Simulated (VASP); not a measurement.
# GeTe2Pb (P4/mmm) in VASP: single point with PBEsol

Aim: the single point of GeTe2Pb with PBEsol.

Everything below comes from runs of VASP 6.6.1. Logs are shortened: lines on timing, memory, paths and dates and some standing lists are left out, and cuts for length are marked.

### 1 The cell of the first run

It takes space group P4/mmm (No. 123, tetragonal). The conventional cell has a = 4.482 Å, b = 4.482 Å, c = 6.342 Å, α = 90.00°, β = 90.00°, γ = 90.00°. Within 4.2 Å of Ge (site symmetry 4/mmm) lie 6 Te at 3.17 Å. Within 4.2 Å of Pb (site symmetry 4/mmm) lie 6 Te at 3.17 Å. Within 4.2 Å of Te (site symmetry 4/mmm) lie 4 Pb at 3.17 Å and 2 Ge at 3.17 Å. Within 4.2 Å of Te (site symmetry 4/mmm) lie 4 Ge at 3.17 Å and 2 Pb at 3.17 Å.

### 2 Single point, PBEsol, non-collinear spin, zero start, spin-orbit coupling

INCAR

```
SYSTEM = GeTe2Pb
ALGO = Normal
EDIFF = 1E-7
ENCUT = 520
GGA = PS
GGA_COMPAT = .False.
ISIF = 2
ISMEAR = 0
LASPH = .True.
LCHARG = .True.
LORBIT = 11
LORBMOM = .True.
LREAL = .False.
LSORBIT = .True.
LVHAR = .True.
LWAVE = .False.
MAGMOM = 0 0 0 0 0 0 0 0 0 0 0 0
NBANDS = 54
NELM = 150
PREC = Accurate
SIGMA = 0.05
```

KPOINTS

```
k-points
0
Gamma
  4 4 4
  0 0 0
```

POSCAR

```
GeTe2Pb
1.0
    4.4816134775      0.0000000000      0.0000000000
    0.0000000000      4.4816134775      0.0000000000
    0.0000000000      0.0000000000      6.3419612607
Ge Pb Te
1 1 2
Direct
    0.0000000000      0.0000000000      0.0000000000
    0.5000000000      0.5000000000      0.5000000000
    0.0000000000      0.0000000000      0.5000000000
    0.5000000000      0.5000000000      0.0000000000
```

Potentials or basis: VASP PAW PBE potentials, release 64 (Ge_d, Pb_d, Te).

The run is started by

```console
> cat potpaw_PBE.64/Ge_d/POTCAR potpaw_PBE.64/Pb_d/POTCAR potpaw_PBE.64/Te/POTCAR > POTCAR
> mpirun -np 1 vasp_ncl > vasp.out
```

OUTCAR:

```text
SYSTEM = GeTe2Pb
   EDIFF = 1E-7
   ENCUT = 520
   GGA = PS
   ISIF = 2
   ISMEAR = 0
   LASPH = .True.
   LORBIT = 11
   LREAL = .False.
   LSORBIT = .True.
   NELM = 150
   PREC = Accurate

 ion  position               nearest neighbor table
   1  0.000  0.000  0.000-   4 3.17   4 3.17   4 3.17   4 3.17   3 3.17   3 3.17
   2  0.500  0.500  0.500-   3 3.17   3 3.17   3 3.17   3 3.17   4 3.17   4 3.17
   3  0.000  0.000  0.500-   2 3.17   2 3.17   2 3.17   2 3.17   1 3.17   1 3.17
   4  0.500  0.500  0.000-   1 3.17   1 3.17   1 3.17   1 3.17   2 3.17   2 3.17

  LATTYP: Found a simple tetragonal cell.
 ALAT       =     4.4816134775
 C/A-ratio  =     1.4151067004

  Lattice vectors:

 A1 = (   4.4816134775,   0.0000000000,   0.0000000000)
 A2 = (   0.0000000000,   4.4816134775,   0.0000000000)
 A3 = (   0.0000000000,   0.0000000000,   6.3419612607)

Analysis of symmetry for initial positions (statically):
=====================================================================
 Subroutine PRICEL returns:
 Original cell was already a primitive cell.

 Routine SETGRP: Setting up the symmetry group for a
 simple tetragonal supercell.

 Subroutine GETGRP returns: Found 16 space group operations
 (whereof 16 operations were pure point group operations)
 out of a pool of 16 trial point group operations.

The static configuration has the point symmetry D_4h.

Analysis of symmetry for dynamics (positions and initial velocities):
=====================================================================
 Subroutine PRICEL returns:
 Original cell was already a primitive cell.

 Routine SETGRP: Setting up the symmetry group for a
 simple tetragonal supercell.

 Subroutine GETGRP returns: Found 16 space group operations
 (whereof 16 operations were pure point group operations)
 out of a pool of 16 trial point group operations.

The dynamic configuration has the point symmetry D_4h.

Analysis of structural, dynamic, and magnetic symmetry:
=====================================================================
 Subroutine PRICEL returns:
 Original cell was already a primitive cell.

 Routine SETGRP: Setting up the symmetry group for a
 simple tetragonal supercell.

 Subroutine GETGRP returns: Found 16 space group operations
 (whereof 16 operations were pure point group operations)
 out of a pool of 16 trial point group operations.

The overall configuration has the point symmetry D_4h.

 Subroutine INISYM returns: Found 16 space group operations
[... 1169 lines left out ...]
 -----------------------------------------------------------------------------------
    total drift:                                0.000000      0.000000      0.000000

  FREE ENERGIE OF THE ION-ELECTRON SYSTEM (eV)
  ---------------------------------------------------
  free  energy   TOTEN  =       -17.1765347489 eV

  energy  without entropy=      -17.1757577259  energy(sigma->0) =      -17.17614624

 orbital moment (x)

 # of ion     p       d       tot
 ----------------------------------------
  1         0.000   0.000   0.000
  2        -0.000   0.000   0.000
  3         0.000   0.000   0.000
  4         0.000  -0.000  -0.000
 ----------------------------------------
            0.000   0.000   0.000

 orbital moment (y)

 # of ion     p       d       tot
 ----------------------------------------
  1         0.000   0.000   0.000
  2         0.000  -0.000  -0.000
  3        -0.000   0.000  -0.000
  4        -0.000   0.000  -0.000
 ----------------------------------------
           -0.000   0.000  -0.000

 orbital moment (z)

 # of ion     p       d       tot
 ----------------------------------------
  1         0.000   0.000   0.000
  2         0.000   0.000   0.000
  3         0.000   0.000   0.000
  4         0.000  -0.000  -0.000
 ----------------------------------------
            0.000   0.000   0.000

 Spin-Orbit-Coupling matrix elements

 Ion:    1  E_soc:     -0.0152124
 l=   1
     0.0000000    -0.0018320    -0.0011404
    -0.0018320     0.0000000    -0.0018320
    -0.0011404    -0.0018320     0.0000000
 l=   2
     0.0000000    -0.0001860     0.0000000    -0.0001860    -0.0007564
    -0.0001860     0.0000000    -0.0005594    -0.0001851    -0.0001848
     0.0000000    -0.0005594     0.0000000    -0.0005594     0.0000000
    -0.0001860    -0.0001851    -0.0005594     0.0000000    -0.0001848
    -0.0007564    -0.0001848     0.0000000    -0.0001848     0.0000000
 l=   3
     0.0000000     0.0000000     0.0000000     0.0000000     0.0000000     0.0000000     0.0000000
     0.0000000     0.0000000     0.0000000     0.0000000     0.0000000     0.0000000     0.0000000
     0.0000000     0.0000000     0.0000000     0.0000000     0.0000000     0.0000000     0.0000000
     0.0000000     0.0000000     0.0000000     0.0000000     0.0000000     0.0000000     0.0000000
[... 49 lines left out ...]
 l=   2
     0.0000000    -0.0000036     0.0000000    -0.0000036    -0.0000485
    -0.0000036     0.0000000     0.0000464    -0.0000171    -0.0000077
     0.0000000     0.0000464     0.0000000     0.0000464     0.0000000
    -0.0000036    -0.0000171     0.0000464     0.0000000    -0.0000077
    -0.0000485    -0.0000077     0.0000000    -0.0000077     0.0000000
 l=   3
     0.0000000     0.0000000     0.0000000     0.0000000     0.0000000     0.0000000     0.0000000
     0.0000000     0.0000000     0.0000000     0.0000000     0.0000000     0.0000000     0.0000000
     0.0000000     0.0000000     0.0000000     0.0000000     0.0000000     0.0000000     0.0000000
     0.0000000     0.0000000     0.0000000     0.0000000     0.0000000     0.0000000     0.0000000
     0.0000000     0.0000000     0.0000000     0.0000000     0.0000000     0.0000000     0.0000000
     0.0000000     0.0000000     0.0000000     0.0000000     0.0000000     0.0000000     0.0000000
     0.0000000     0.0000000     0.0000000     0.0000000     0.0000000     0.0000000     0.0000000

 total charge

# of ion       s       p       d       tot
------------------------------------------
    1        1.343   0.659   9.993  11.994
    2        1.422   0.653   9.835  11.910
    3        1.385   1.950   0.023   3.358
    4        1.386   1.920   0.021   3.327
--------------------------------------------------
tot          5.535   5.182  19.871  30.589

 magnetization (x)

# of ion       s       p       d       tot
------------------------------------------
    1       -0.000  -0.000  -0.000  -0.000
    2        0.000   0.000  -0.000  -0.000
    3        0.000  -0.000   0.000   0.000
    4        0.000   0.000   0.000   0.000
--------------------------------------------------
tot          0.000  -0.000  -0.000   0.000

 magnetization (y)

# of ion       s       p       d       tot
------------------------------------------
    1       -0.000   0.000   0.000   0.000
    2        0.000   0.000   0.000   0.000
    3       -0.000   0.000   0.000  -0.000
    4       -0.000   0.000   0.000  -0.000
--------------------------------------------------
tot         -0.000   0.000   0.000  -0.000

 magnetization (z)

# of ion       s       p       d       tot
------------------------------------------
    1        0.000   0.000   0.000   0.000
    2        0.000   0.000  -0.000   0.000
    3        0.000  -0.000   0.000   0.000
    4       -0.000   0.000   0.000  -0.000
--------------------------------------------------
tot          0.000   0.000  -0.000   0.000
```

It took 3.4 min on 1 thread of AMD EPYC 7R13 (Zen 3), shared host; peak memory 0.56 GiB.

What came out:

- Free energy: -17.1765 eV
- Pressure: -2.9 GPa
- Net moment: 0.00 μB per cell
- Valence electrons inside the program's atomic spheres: Ge 11.99; Pb 11.91; Te 3.36, 3.33

Stress tensor (GPa, compression positive):
```
-2.79  0.00  0.00
 0.00 -2.79  0.00
 0.00  0.00 -2.99
```

Moments on the atoms (μB; x, y, z):
```
Ge  0.00 0.00 0.00
Pb  0.00 0.00 0.00
Te  0.00 0.00 0.00
Te  0.00 0.00 0.00
```

Caveat: the PAW data sets were made with another functional, which shifts forces and pressure a little.
